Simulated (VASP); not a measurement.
# CuSn (P6_3/mmc) in VASP: further runs, part 2 of 2

VASP 6.6.1. The steps go on from the part before.

## 3. Single point, r2SCAN

This run uses another cell than the first one, of 17.88 Å³/atom.

POSCAR

```
CuSn
1.0
    4.0829540020      0.0000000000      0.0000000000
   -2.0414770010      3.5359418882      0.0000000000
    0.0000000000      0.0000000000      4.9547862600
Cu Sn
2 2
Direct
    0.0000000000      0.0000000000      0.0000000000
    0.0000000000      0.0000000000      0.5000000000
    0.3333333333      0.6666666667      0.2500000000
    0.6666666667      0.3333333333      0.7500000000
```

INCAR.step1

```
  ALGO = Normal
  EDIFF = 1E-4
  ENCUT = 520
  GGA = PE
  ISMEAR = -1
  LASPH = T
  LCHARG = F
  LREAL = F
  LWAVE = T
  NBANDS = 33
  NELM = 60
  PREC = Accurate
  SIGMA = 0.1
```

INCAR.step2

```
  ALGO = Normal
  EDIFF = 1E-6
  ENCUT = 520
  ISIF = 2
  ISMEAR = -1
  ISTART = 1
  LASPH = T
  LCHARG = F
  LMIXTAU = T
  LREAL = F
  LWAVE = F
  METAGGA = R2SCAN
  NBANDS = 33
  NELM = 60
  PREC = Accurate
  SIGMA = 0.1
```

KPOINTS

```
k-points
0
Gamma
  9 9 7
```

Potentials or basis: VASP PAW PBE potentials, release 64 (Cu, Sn_d).

Run with:

```
> cat potpaw_PBE.64/Cu/POTCAR potpaw_PBE.64/Sn_d/POTCAR > POTCAR
> cp INCAR.step1 INCAR
> mpirun -np 1 vasp_std > vasp.out
> cp INCAR.step2 INCAR
> mpirun -np 1 vasp_std > vasp.out
```

OUTCAR:

```text
EDIFF = 1E-6
   ENCUT = 520
   ISIF = 2
   ISMEAR = -1
   ISTART = 1
   LASPH = T
   LREAL = F
   METAGGA = R2SCAN
   NELM = 60
   PREC = Accurate

 ion  position               nearest neighbor table
   1  0.000  0.000  0.000-   2 2.48   2 2.48   4 2.66   3 2.66   3 2.66   4 2.66   4 2.66   3 2.66

   2  0.000  0.000  0.500-   1 2.48   1 2.48   4 2.66   3 2.66   3 2.66   4 2.66   4 2.66   3 2.66

   3  0.333  0.667  0.250-   1 2.66   2 2.66   1 2.66   2 2.66   1 2.66   2 2.66   4 3.42   4 3.42
                             4 3.42   4 3.42   4 3.42   4 3.42
   4  0.667  0.333  0.750-   1 2.66   2 2.66   1 2.66   2 2.66   1 2.66   2 2.66   3 3.42   3 3.42
                             3 3.42   3 3.42   3 3.42   3 3.42

  LATTYP: Found a hexagonal cell.
 ALAT       =     4.0829540020
 C/A-ratio  =     1.2135297771

  Lattice vectors:

 A1 = (   4.0829540020,   0.0000000000,   0.0000000000)
 A2 = (  -2.0414770010,   3.5359418882,   0.0000000000)
 A3 = (   0.0000000000,   0.0000000000,   4.9547862600)

Analysis of symmetry for initial positions (statically):
=====================================================================
 Subroutine PRICEL returns:
 Original cell was already a primitive cell.

 Routine SETGRP: Setting up the symmetry group for a
 hexagonal supercell.

 Subroutine GETGRP returns: Found 24 space group operations
 (whereof 12 operations were pure point group operations)
 out of a pool of 24 trial point group operations.

The static configuration has the point symmetry D_3d.
 The point group associated with its full space group is D_6h.

Analysis of symmetry for dynamics (positions and initial velocities):
=====================================================================
 Subroutine PRICEL returns:
 Original cell was already a primitive cell.

[... 127 lines left out ...]
   ISMEAR =    -1;   SIGMA  =   0.10  broadening in eV -4-tet -1-fermi 0-gaus
   EFERMI_NEDOS =   21; number of points for ismear=-14 and -15
   IALGO  =     38    algorithm
   IMIX   =      4    mixing-type and parameters
     AMIX     =   0.40;   BMIX     =  1.00
     AMIX_MAG =   1.60;   BMIX_MAG =  1.00
  volume/ion in A,a.u.               =      17.88       120.68
  Fermi-wavevector in a.u.,A,eV,Ry     =   1.452881  2.745547 28.720030  2.110863
  Thomas-Fermi vector in A             =   2.570212
   LORBIT       =      0    0 simple, 1 ext, 2 COOP (PROOUT), +10 PAW based schemes
   METAGGA = R2SCAN    functional components
   LHFCALC =     F    Hartree Fock is set to
   AEXX    =    0.0000 exact exchange contribution
   IVDW    =     0    specifies the selected vdW correction
   LEPSILON=     F    determine dielectric tensor
   LRPA    =     F    only Hartree local field effects (RPA)
 non-spin polarized calculation
  energy-cutoff  :      520.00
  volume of cell :       71.53
 maximum number of plane-waves:      1974
   NGX = 15   NGY = 15   NGZ = 19

 number of electron      50.0000017 magnetization

 Free energy of the ion-electron system (eV)
  ---------------------------------------------------
  ext. energy  EPLUGINS =         0.00000000
  ---------------------------------------------------
  free energy    TOTEN  =       -71.09074117 eV

  energy without entropy =      -71.05803816  energy(sigma->0) =      -71.07438966

 E-fermi :   8.8853     XC(G=0): -12.4562

 val. band max:        8.8440000724   @ k =   0.2222  -0.0000   0.2857
 cond. band min:       8.9740695083   @ k =   0.3333   0.0000   0.4286
 fundamental gap:      0.1300694359
 Fermi energy:         8.8853319875

 k-point     1 :       0.0000    0.0000    0.0000
  band No.  band energies     occupation
      1     -13.3191      2.00000
      2     -13.3191      2.00000
      3     -13.2768      2.00000
      4     -13.2338      2.00000
      5     -13.2338      2.00000
      6     -13.2261      2.00000
[... 853 lines left out ...]
     32      17.0391      0.00000
     33      19.8489      0.00000

 [... further k-points ...]

------------------------ aborting loop because EDIFF is reached ----------------------------------------

  FORCE on cell =-STRESS in cart. coord.  units (eV):
  Direction    XX          YY          ZZ          XY          YZ          ZX
  --------------------------------------------------------------------------------------
  -------------------------------------------------------------------------------------
  Total        1.9108836      1.9108836      1.7104631      0.0000000      0.0000000      0.0000000
  in kB       42.7996574     42.7996574     38.3106708      0.0000000      0.0000000      0.0000000
  external PRESSURE =      41.3033285 kB  Pullay stress =       0.0000000 kB

 VOLUME and BASIS-vectors are now :
 -----------------------------------------------------------------------------
  energy-cutoff  :      520.00
  volume of cell :       71.53
      direct lattice vectors                 reciprocal lattice vectors
     4.082954002  0.000000000  0.000000000     0.244920712  0.141405039  0.000000000
    -2.041477001  3.535941888  0.000000000     0.000000000  0.282810078  0.000000000
     0.000000000  0.000000000  4.954786260     0.000000000  0.000000000  0.201825053

 POSITION                                       TOTAL-FORCE (eV/Angst)
 -----------------------------------------------------------------------------------
      0.00000      0.00000      0.00000         0.000000     -0.000000      0.000000
      0.00000      0.00000      2.47739         0.000000     -0.000000      0.000000
     -0.00000      2.35729      1.23870        -0.000000      0.000000     -0.000000
      2.04148      1.17865      3.71609         0.000000     -0.000000      0.000000
 -----------------------------------------------------------------------------------
    total drift:                               -0.000000      0.000000     -0.000000

  FREE ENERGIE OF THE ION-ELECTRON SYSTEM (eV)
  ---------------------------------------------------
  free  energy   TOTEN  =       -71.0907411665 eV

  energy  without entropy=      -71.0580381551  energy(sigma->0) =      -71.07438966
```

Wall time 10 min (1 thread of Intel Xeon 8259CL, shared host); peak memory 0.26 GiB.

Results:

```
Free energy            : -71.0907 eV
Pressure               : 4.1 GPa
Band gap on the k mesh : zero (bands 25 and 26 overlap by 4.76 eV)
```

Caveat: the cell stands under pressure; the PAW data sets were made with another functional, which shifts forces and pressure a little; spin-orbit coupling is left out, which moves the levels of the heavy elements.

## 4. Single point, r2SCAN

This run uses another cell than the first one, of 18.26 Å³/atom.

POSCAR

```
CuSn
1.0
    4.1111131898      0.0000000029      0.0000000000
   -2.0555565974      3.5603284587      0.0000000000
    0.0000000000      0.0000000000      4.9889582800
Cu Sn
2 2
Direct
    0.0000000000      0.0000000000      0.0000000000
    0.0000000000      0.0000000000      0.5000000000
    0.3333333333      0.6666666667      0.2500000000
    0.6666666667      0.3333333333      0.7500000000
```

INCAR.step1

```
  PREC = Accurate
  ENCUT = 520
  ISMEAR = -1
  SIGMA = 0.1
  LREAL = F
  LASPH = T
  NELM = 100
  NBANDS = 33
  GGA = PE
  ALGO = Normal
  EDIFF = 1E-4
  LWAVE = T
  LCHARG = F
```

INCAR.step2

```
  PREC = Accurate
  ENCUT = 520
  EDIFF = 1E-6
  ISMEAR = -1
  SIGMA = 0.1
  LREAL = F
  LASPH = T
  NELM = 100
  ALGO = Normal
  ISIF = 2
  LWAVE = F
  LCHARG = T
  METAGGA = R2SCAN
  LMIXTAU = T
  LELF = T
  LVHAR = T
  NBANDS = 33
  ISTART = 1
```

KPOINTS

```
Automatic mesh
0
Gamma
  9 9 7
```

Run with:

```
> cat potpaw_PBE.64/Cu/POTCAR potpaw_PBE.64/Sn_d/POTCAR > POTCAR
> cp INCAR.step1 INCAR
> mpirun -np 1 vasp_std > vasp.out
> cp INCAR.step2 INCAR
> mpirun -np 1 vasp_std > vasp.out
```

It took 8.9 min on 1 thread of Intel Xeon 8259CL, shared host; peak memory 0.27 GiB.

The run converged. Its results:

```
Free energy            : -71.1203 eV
Pressure               : 2.0 GPa
Band gap on the k mesh : zero (bands 25 and 26 overlap by 4.68 eV)
```

Stress tensor (GPa, compression positive):
```
2.14 0.00 0.00
0.00 2.14 0.00
0.00 0.00 1.68
```

Levels at points of the mesh, in eV from the Fermi level:
```tsv
k point	band 22	band 23	band 24	band 25	band 26	band 27	band 28	band 29
(0.00, 0.00, 0.00)	-3.01	-1.44	1.16	1.16	2.40	2.40	3.92	4.48
```

Caveat: the PAW data sets were made with another functional, which shifts forces and pressure a little; spin-orbit coupling is left out, which moves the levels of the heavy elements.

## 5. Single point, r2SCAN

This run uses another cell than the first one, of 18.63 Å³/atom.

POSCAR

```
CuSn
1.0
    4.1388918286      0.0000000000      0.0000000000
   -2.0694459143      3.5843854671      0.0000000000
    0.0000000000      0.0000000000      5.0226684783
Cu Sn
2 2
Direct
    0.0000000000      0.0000000000      0.0000000000
    0.0000000000      0.0000000000      0.5000000000
    0.3333333333      0.6666666667      0.2500000000
    0.6666666667      0.3333333333      0.7500000000
```

INCAR.step1

```
SYSTEM = CuSn
  PREC = Accurate
  ENCUT = 520
  ISMEAR = -1
  SIGMA = 0.1
  LREAL = .FALSE.
  LASPH = .TRUE.
  NELM = 80
  NBANDS = 33
  GGA = PE
  ALGO = Normal
  EDIFF = 1E-4
  LWAVE = .TRUE.
  LCHARG = .FALSE.
```

INCAR.step2

```
SYSTEM = CuSn
  PREC = Accurate
  ENCUT = 520
  EDIFF = 1E-6
  ISMEAR = -1
  SIGMA = 0.1
  LREAL = .FALSE.
  LASPH = .TRUE.
  NELM = 80
  ALGO = Normal
  ISIF = 2
  LWAVE = .FALSE.
  LCHARG = .FALSE.
  METAGGA = R2SCAN
  LMIXTAU = .TRUE.
  NBANDS = 33
  ISTART = 1
```

KPOINTS

```
regular mesh
0
G
  9 9 6
  0 0 0
```

Run with:

```
> cat potpaw_PBE.64/Cu/POTCAR potpaw_PBE.64/Sn_d/POTCAR > POTCAR
> cp INCAR.step1 INCAR
> mpirun -np 1 vasp_std > vasp.out
> cp INCAR.step2 INCAR
> mpirun -np 1 vasp_std > vasp.out
```

It took 9.3 min on 1 thread of Intel Xeon 8259CL, shared host; peak memory 0.27 GiB.

It converged, with:

- Free energy: -71.1316 eV
- Pressure: 0.1 GPa
- Band gap on the k mesh: zero (bands 25 and 26 overlap by 4.85 eV)

Levels at points of the mesh, in eV from the Fermi level:
| k point | band 23 | band 24 | band 25 | band 26 | band 27 | band 28 |
| --- | --- | --- | --- | --- | --- | --- |
| (0.00, 0.00, 0.00) | -1.42 | 1.16 | 1.16 | 2.36 | 2.36 | 3.87 |
| (0.00, 0.00, 0.50) | 2.13 | 2.13 | 2.35 | 2.35 | 2.35 | 2.35 |

Caveat: the PAW data sets were made with another functional, which shifts forces and pressure a little; spin-orbit coupling is left out, which moves the levels of the heavy elements.

## 6. Single point, r2SCAN

This run uses another cell than the first one, of 18.63 Å³/atom.

POSCAR

```
CuSn
1.0
    4.1388918310     -0.0000000029      0.0000000000
   -2.0694459130      3.5843854706      0.0000000000
    0.0000000000      0.0000000000      5.0226684800
Cu Sn
2 2
Direct
    0.0000000000      0.0000000000      0.0000000000
    0.0000000000      0.0000000000      0.5000000000
    0.3333333333      0.6666666667      0.2500000000
    0.6666666667      0.3333333333      0.7500000000
```

INCAR.step1

```
SYSTEM = CuSn
ALGO = Normal ; EDIFF = 1E-4
ENCUT = 520 ; GGA = PE
ISMEAR = -1 ; LASPH = .TRUE.
LCHARG = .FALSE. ; LREAL = .FALSE.
LWAVE = .TRUE. ; NBANDS = 33
NELM = 100 ; PREC = Accurate
SIGMA = 0.1
```

INCAR.step2

```
SYSTEM = CuSn
ALGO = Normal ; EDIFF = 1E-6
ENCUT = 520 ; ISIF = 2
ISMEAR = -1 ; ISTART = 1
LASPH = .TRUE. ; LCHARG = .FALSE.
LMIXTAU = .TRUE. ; LREAL = .FALSE.
LWAVE = .FALSE. ; METAGGA = R2SCAN
NBANDS = 33 ; NELM = 100
PREC = Accurate ; SIGMA = 0.1
```

KPOINTS

```
k-points
0
G
  9 9 7
  0 0 0
```

Potentials or basis: VASP PAW PBE potentials, release 64 (Cu, Sn_d).

Run with:

```
> cat potpaw_PBE.64/Cu/POTCAR potpaw_PBE.64/Sn_d/POTCAR > POTCAR
> cp INCAR.step1 INCAR
> mpirun -np 1 vasp_std > vasp.out
> cp INCAR.step2 INCAR
> mpirun -np 1 vasp_std > vasp.out
```

Run time: 9.7 min. Hardware: 1 thread of Intel Xeon 8259CL, shared host; peak memory 0.27 GiB.

The run converged. Its results:

```
Free energy            : -71.1308 eV
Pressure               : 0.1 GPa
Band gap on the k mesh : zero (bands 25 and 26 overlap by 4.59 eV)
```

Stress tensor (GPa, compression positive):
```
 0.23  0.00  0.00
 0.00  0.23  0.00
 0.00  0.00 -0.22
```

Levels at points of the mesh, in eV from the Fermi level:
```tsv
k point	band 23	band 24	band 25	band 26	band 27	band 28
(0.00, 0.00, 0.00)	-1.42	1.16	1.16	2.36	2.36	3.87
```

Caveat: the PAW data sets were made with another functional, which shifts forces and pressure a little; spin-orbit coupling is left out, which moves the levels of the heavy elements.

## 7. Overview

| cell | k mesh | gap on the mesh (eV) | pressure (GPa) |
| --- | --- | --- | --- |
| a = 4.054, b = 4.054, c = 4.920 Å, angles 90.0, 90.0, 120.0°, 4 atoms | 9 × 9 × 7 | none | 6.6 |
| a = 4.083, b = 4.083, c = 4.955 Å, angles 90.0, 90.0, 120.0°, 4 atoms | 9 × 9 × 7 | none | 4.1 |
| a = 4.111, b = 4.111, c = 4.989 Å, angles 90.0, 90.0, 120.0°, 4 atoms | 9 × 9 × 7 | none | 2.0 |
| a = 4.139, b = 4.139, c = 5.023 Å, angles 90.0, 90.0, 120.0°, 4 atoms | 9 × 9 × 6 | none | 0.1 |
| a = 4.139, b = 4.139, c = 5.023 Å, angles 90.0, 90.0, 120.0°, 4 atoms | 9 × 9 × 7 | none | 0.1 |

Alike in all rows: task single point; level r2SCAN; potentials or basis VASP PAW PBE potentials, release 64 (Cu, Sn_d); no spin polarisation; cutoff (eV) 520; smearing fermi-dirac 0.1 eV.

Caveats: the PAW data sets were made with another functional, which shifts forces and pressure a little; spin-orbit coupling is left out, which moves the levels of the heavy elements; the cell stands under pressure (at least some runs).

Absolute energies hang on the potentials; compare differences alone.

The gap in the log of VASP goes by the Fermi energy; the results here count the filled bands.